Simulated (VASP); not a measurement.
# AlN: convergence, band structure

AlN, P6_3/mmc (no. 194), 4 atoms in the cell. PBE; PAW potentials Al, N (PBE set). VASP 6.6.1.

Wanted: band energies at the path's corners within 0.02 eV; smallest gap over path and mesh within 0.01 eV.

What the run is for: bands; Accuracy asked: standard; Route: KPOINTS_OPT.

Band energies at the path's corners: counted from the valence top.

POSCAR:
```
AlN
1.0
    3.3121157418      0.0000000000      0.0000000000
   -1.6560578709      2.8683763727      0.0000000000
    0.0000000000      0.0000000000      4.1875630000
Al N
2 2
Direct
    0.6666666667      0.3333333333      0.2500000000
    0.3333333333      0.6666666667      0.7500000000
    0.6666666667      0.3333333333      0.7500000000
    0.3333333333      0.6666666667      0.2500000000
```

The series start from Plane-wave cutoff (eV): 460; k-point mesh: 6 × 6 × 4; k points a path segment: 12; Electronic threshold (eV): 1e-6; Precision mode (PREC): Accurate; Bands in all (NBANDS): 22; Aspherical gradient terms in the spheres (LASPH): yes. Each series keeps the choices made before it, and each single choice may use up half of a tolerance.

## Plane-wave cutoff (eV)

| Plane-wave cutoff (eV) | Band energies at the path's corners, largest deviation (eV) | Smallest gap over path and mesh (eV) | Time (s) |
|---|---|---|---|
| 320 | 0.088 | 3.181 | 21 |
| 400 | 0.015 | 3.264 | 40 |
| 460 | 0.003 | 3.269 | 45 |
| 520 | 0.001 | 3.269 | 60 |
| 640 (reference) | 0.000 | 3.269 | 60 |

Chosen: 460, the loosest value from which every tighter one stays within half of the tolerance.

## k-point mesh

| k-point mesh | Band energies at the path's corners, largest deviation (eV) | Smallest gap over path and mesh (eV) | Time (s) |
|---|---|---|---|
| 3 × 3 × 2 | 0.015 | 3.264 | 31 |
| 3 × 3 × 3 | 0.016 | 3.262 | 32 |
| 4 × 4 × 3 | 0.006 | 3.266 | 33 |
| 5 × 5 × 4 | 0.001 | 3.269 | 38 |
| 6 × 6 × 4 | 0.000 | 3.269 | 45 |
| 8 × 8 × 6 | 0.000 | 3.269 | 49 |
| 10 × 10 × 7 (reference) | 0.000 | 3.269 | 58 |

Chosen: 4 × 4 × 3.

## Electronic threshold (eV)

| Electronic threshold (eV) | Band energies at the path's corners, largest deviation (eV) | Smallest gap over path and mesh (eV) | Time (s) |
|---|---|---|---|
| 0.001 | 0.007 | 3.258 | 14 |
| 0.0001 | 0.001 | 3.264 | 14 |
| 1e-5 | 0.001 | 3.265 | 16 |
| 1e-6 | 0.000 | 3.266 | 18 |
| 1e-7 (reference) | 0.000 | 3.266 | 18 |

Chosen: 0.0001.

## Precision mode (PREC)

| Precision mode (PREC) | Band energies at the path's corners, largest deviation (eV) | Smallest gap over path and mesh (eV) | Time (s) |
|---|---|---|---|
| SingleN | 0.002 | 3.263 | 9.5 |
| Normal | 0.000 | 3.264 | 8.9 |
| Accurate (reference) | 0.000 | 3.264 | 14 |

Chosen: SingleN.

## Bands in all (NBANDS)

| Bands in all (NBANDS) | Band energies at the path's corners, largest deviation (eV) | Smallest gap over path and mesh (eV) | Time (s) |
|---|---|---|---|
| 10 | 0.054 | 3.263 | 5.8 |
| 11 | 0.001 | 3.263 | 5.6 |
| 12 | 0.001 | 3.263 | 6.2 |
| 14 | 0.001 | 3.262 | 6.8 |
| 22 | 0.000 | 3.263 | 9.5 |
| 32 (reference) | 0.000 | 3.263 | 11 |

Chosen: 11.

## Aspherical gradient terms in the spheres (LASPH)

| Aspherical gradient terms in the spheres (LASPH) | Band energies at the path's corners, largest deviation (eV) | Smallest gap over path and mesh (eV) | Time (s) |
|---|---|---|---|
| yes | 0.000 | 3.263 | 5.6 |
| no | 0.002 | 3.262 | 4.8 |

Chosen: yes; no other choice that stays within half of the tolerance saves 30 % of the time.

Also changed on the way: k points a path segment: 5.

## All choices together

| Input | Band energies at the path's corners, largest deviation (eV) | Smallest gap over path and mesh (eV) | Time (s) |
|---|---|---|---|
| the program's defaults (naive) | 0.013 | 3.262 | 11 |
| chosen settings | 0.008 | 3.263 | 5.6 |
| reference settings throughout | 0.000 | 3.269 | 269 |

The tolerance is met.

## The input

INCAR:
```
SYSTEM = AlN
GGA = PE ; ISMEAR = 0
SIGMA = 0.03 ; LWAVE = .FALSE.
LCHARG = .FALSE. ; NBANDS = 11
PREC = SingleN ; LASPH = .TRUE.
LREAL = .FALSE. ; ALGO = Normal
EDIFF = 1E-4 ; NELM = 120
GGA_COMPAT = .FALSE. ; ENCUT = 460
EFERMI = MIDGAP
```

KPOINTS:
```
Automatic mesh
0
Gamma
  4 4 3
  0 0 0
```

KPOINTS_OPT:
```
path GMKGALHA,LM,KH
5
line-mode
reciprocal
 0.0000000000  0.0000000000  0.0000000000  G
 0.5000000000  0.0000000000  0.0000000000  M

 0.5000000000  0.0000000000  0.0000000000  M
 0.3333333333  0.3333333333  0.0000000000  K

 0.3333333333  0.3333333333  0.0000000000  K
 0.0000000000  0.0000000000  0.0000000000  G

 0.0000000000  0.0000000000  0.0000000000  G
 0.0000000000  0.0000000000  0.5000000000  A

 0.0000000000  0.0000000000  0.5000000000  A
 0.5000000000  0.0000000000  0.5000000000  L

 0.5000000000  0.0000000000  0.5000000000  L
 0.3333333333  0.3333333333  0.5000000000  H

 0.3333333333  0.3333333333  0.5000000000  H
 0.0000000000  0.0000000000  0.5000000000  A

 0.5000000000  0.0000000000  0.5000000000  L
 0.5000000000  0.0000000000  0.0000000000  M

 0.3333333333  0.3333333333  0.0000000000  K
 0.3333333333  0.3333333333  0.5000000000  H
```

Commands:
```
cat potpaw_PBE.64/Al/POTCAR potpaw_PBE.64/N/POTCAR > POTCAR
mpirun -np 1 vasp_std > vasp.out
```

The naive input happens to agree within the tolerance here, in 11 s.

Limits: PBE gaps are mostly well below measured ones.

The chosen input took VASP 6.6.1 5.6 s on 1 core (AMD EPYC 9R45 (Zen 5)), a shared host.

## An input that fails: fixed density asked without a density file (and a path of k points in place of the mesh)

VASP's message: ERROR: charge density could not be read from file CHGCAR for ICHARG>10.

Changes against the starting input:
```
- NELM = 120
+ NELM = 72
+ ICHARG = 11
```
